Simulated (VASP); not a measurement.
# Pt, stacking-fault energies: which settings are enough?

Pt, Fm-3m (no. 225), 10 atoms in the cell. PBE, tilted supercell; PAW potentials Pt (PBE set). VASP 6.6.1.

Wanted: fault energies within 12 mJ/m².

Slip plane: (111); Slip vector: 1/6<112>.

The series start from k-point spacing (1/Å): 0.25; Cutoff (eV): 290; Smearing width (eV): 0.15; Layers: 6. Each series keeps the choices made before it, and each single choice may use up half of a tolerance. Times cover all steps of a run.

## k-point spacing (1/Å)

| k-point spacing (1/Å) | Fault energies, largest deviation (mJ/m²) | Time (s) |
|---|---|---|
| 0.45 | 80 | 275 |
| 0.25 | 29 | 561 |
| 0.16 (reference) | 0 | 1207 |

Chosen: 0.16; the next looser run is off by more than half of the tolerance, so convergence isn't shown beyond this value.

## Cutoff (eV)

| Cutoff (eV) | Fault energies, largest deviation (mJ/m²) | Time (s) |
|---|---|---|
| 190 | 83 | 621 |
| 290 | 3 | 1207 |
| 370 (reference) | 0 | 1856 |

Chosen: 290, the loosest value from which every tighter one stays within half of the tolerance.

## Smearing width (eV)

| Smearing width (eV) | Fault energies, largest deviation (mJ/m²) |
|---|---|
| 0.4 | 18 |
| 0.15 | 10 |
| 0.05 (reference) | 0 |

Chosen: 0.05; the next looser run is off by more than half of the tolerance, so convergence isn't shown beyond this value.

## Layers

| Layers | Fault energies, largest deviation (mJ/m²) |
|---|---|
| 4 | 17 |
| 6 | 21 |
| 10 (reference) | 0 |

Chosen: 10; the next looser run is off by more than half of the tolerance, so convergence isn't shown beyond this value.

A joint check of all choices isn't shown.

## The input

INCAR.step1:
```
SYSTEM = Pt
  ALGO = Normal
  EDIFF = 1E-7
  EDIFFG = -0.005
  ENCUT = 350
  IBRION = 2
  ISIF = 3
  ISMEAR = 1
  KPAR = 4
  LASPH = .True.
  LCHARG = .False.
  LREAL = .False.
  LWAVE = .False.
  NELM = 100
  NSW = 30
  PREC = Accurate
  SIGMA = 0.15
```

INCAR.step2:
```
SYSTEM = Pt
  ALGO = Normal
  EDIFF = 1E-6
  ENCUT = 290
  ISMEAR = 1
  KPAR = 4
  LASPH = .True.
  LCHARG = .False.
  LREAL = .False.
  LWAVE = .False.
  NCORE = 1
  NELM = 100
  PREC = Accurate
  SIGMA = 0.05
```

INCAR.step3, as INCAR.step2 but for:
```
+ EDIFFG = -0.02
+ IBRION = 2
+ NSW = 20
```

KPOINTS.step1:
```
k-points
0
Gamma
  14 14 14
```

KPOINTS.step2:
```
Automatic mesh
0
Gamma
  17 17 2
  0 0 0
```

POSCAR.step1:
```
Pt
1.0
    0.0000000000      1.9609000000      1.9609000000
    1.9609000000      0.0000000000      1.9609000000
    1.9609000000      1.9609000000      0.0000000000
Pt
1
Direct
    0.0000000000      0.0000000000      0.0000000000
```

POSCAR.step2:
```
Pt
1.0
    1.9812395218     -1.9812395218      0.0000000000
    0.0000000000      1.9812395218     -1.9812395218
   13.8686766526     13.8686766526     11.8874371308
Pt
10
Direct
    0.4000000000      0.8000000000      0.0500000000
    0.7000000000      0.4000000000      0.1500000000
    0.0000000000      0.0000000000      0.2500000000
    0.3000000000      0.6000000000      0.3500000000
    0.6000000000      0.2000000000      0.4500000000
    0.9000000000      0.8000000000      0.5500000000
    0.2000000000      0.4000000000      0.6500000000
    0.5000000000      0.0000000000      0.7500000000
    0.8000000000      0.6000000000      0.8500000000
    0.1000000000      0.2000000000      0.9500000000
```

POSCAR.step3:
```
Pt
1.0
    1.9812395218     -1.9812395218      0.0000000000
    0.0000000000      1.9812395218     -1.9812395218
   13.5384700656     14.0337799460     12.0525404242
Pt
10
Selective dynamics
Direct
    0.4083333330      0.8041666670      0.0500000000  F F T
    0.7250000000      0.4125000000      0.1500000000  F F T
    0.0416666670      0.0208333330      0.2500000000  F F T
    0.3583333330      0.6291666670      0.3500000000  F F T
    0.6750000000      0.2375000000      0.4500000000  F F T
    0.9916666670      0.8458333330      0.5500000000  F F T
    0.3083333330      0.4541666670      0.6500000000  F F T
    0.6250000000      0.0625000000      0.7500000000  F F T
    0.9416666670      0.6708333330      0.8500000000  F F T
    0.2583333330      0.2791666670      0.9500000000  F F T
```

POSCAR.step4:
```
Pt
1.0
    1.9812395218     -1.9812395218      0.0000000000
    0.0000000000      1.9812395218     -1.9812395218
   13.2082634786     14.1988832395     12.2176437177
Pt
10
Selective dynamics
Direct
    0.4166666670      0.8083333330      0.0500000000  F F T
    0.7500000000      0.4250000000      0.1500000000  F F T
    0.0833333330      0.0416666670      0.2500000000  F F T
    0.4166666670      0.6583333330      0.3500000000  F F T
    0.7500000000      0.2750000000      0.4500000000  F F T
    0.0833333330      0.8916666670      0.5500000000  F F T
    0.4166666670      0.5083333330      0.6500000000  F F T
    0.7500000000      0.1250000000      0.7500000000  F F T
    0.0833333330      0.7416666670      0.8500000000  F F T
    0.4166666670      0.3583333330      0.9500000000  F F T
```

POSCAR.step5:
```
Pt
1.0
    1.9812395218     -1.9812395218      0.0000000000
    0.0000000000      1.9812395218     -1.9812395218
   12.8780568917     14.3639865330     12.3827470112
Pt
10
Selective dynamics
Direct
    0.4250000000      0.8125000000      0.0500000000  F F T
    0.7750000000      0.4375000000      0.1500000000  F F T
    0.1250000000      0.0625000000      0.2500000000  F F T
    0.4750000000      0.6875000000      0.3500000000  F F T
    0.8250000000      0.3125000000      0.4500000000  F F T
    0.1750000000      0.9375000000      0.5500000000  F F T
    0.5250000000      0.5625000000      0.6500000000  F F T
    0.8750000000      0.1875000000      0.7500000000  F F T
    0.2250000000      0.8125000000      0.8500000000  F F T
    0.5750000000      0.4375000000      0.9500000000  F F T
```

POSCAR.step6:
```
Pt
1.0
    1.9812395218     -1.9812395218      0.0000000000
    0.0000000000      1.9812395218     -1.9812395218
   12.5478503047     14.5290898265     12.5478503047
Pt
10
Selective dynamics
Direct
    0.4333333330      0.8166666670      0.0500000000  F F T
    0.8000000000      0.4500000000      0.1500000000  F F T
    0.1666666670      0.0833333330      0.2500000000  F F T
    0.5333333330      0.7166666670      0.3500000000  F F T
    0.9000000000      0.3500000000      0.4500000000  F F T
    0.2666666670      0.9833333330      0.5500000000  F F T
    0.6333333330      0.6166666670      0.6500000000  F F T
    0.0000000000      0.2500000000      0.7500000000  F F T
    0.3666666670      0.8833333330      0.8500000000  F F T
    0.7333333330      0.5166666670      0.9500000000  F F T
```

Commands (each step's output is kept before the next begins):
```
cat potpaw_PBE.64/Pt/POTCAR > POTCAR
cp INCAR.step1 INCAR
cp KPOINTS.step1 KPOINTS
cp POSCAR.step1 POSCAR
mpirun -np 4 vasp_std > vasp.out
rm WAVECAR CHG
cp INCAR.step2 INCAR
cp KPOINTS.step2 KPOINTS
cp POSCAR.step2 POSCAR
mpirun -np 4 vasp_std > vasp.out
rm WAVECAR CHG
cp INCAR.step3 INCAR
cp POSCAR.step3 POSCAR
mpirun -np 4 vasp_std > vasp.out
rm WAVECAR CHG
cp POSCAR.step4 POSCAR
mpirun -np 4 vasp_std > vasp.out
rm WAVECAR CHG
cp POSCAR.step5 POSCAR
mpirun -np 4 vasp_std > vasp.out
rm WAVECAR CHG
cp POSCAR.step6 POSCAR
mpirun -np 4 vasp_std > vasp.out
```

Limits: the atoms relax along the third lattice vector alone, which leans a little with the slip; energies under about 10 mJ/m² aren't resolved.

The chosen input took VASP 6.6.1 3674 s on 4 cores (Intel Xeon 6975P-C (Granite Rapids)), a shared host.

## An input that fails: tetrahedra on too few k points

VASP's message: IBZKPT: tetrahedron method fails for NKPT<4. NKPT = 1.

Changes against the starting input:
```
(step 2)
- ISMEAR = 1
+ ISMEAR = -5
(KPOINTS.step2)
-  11 11 2
+  1 1 1
```
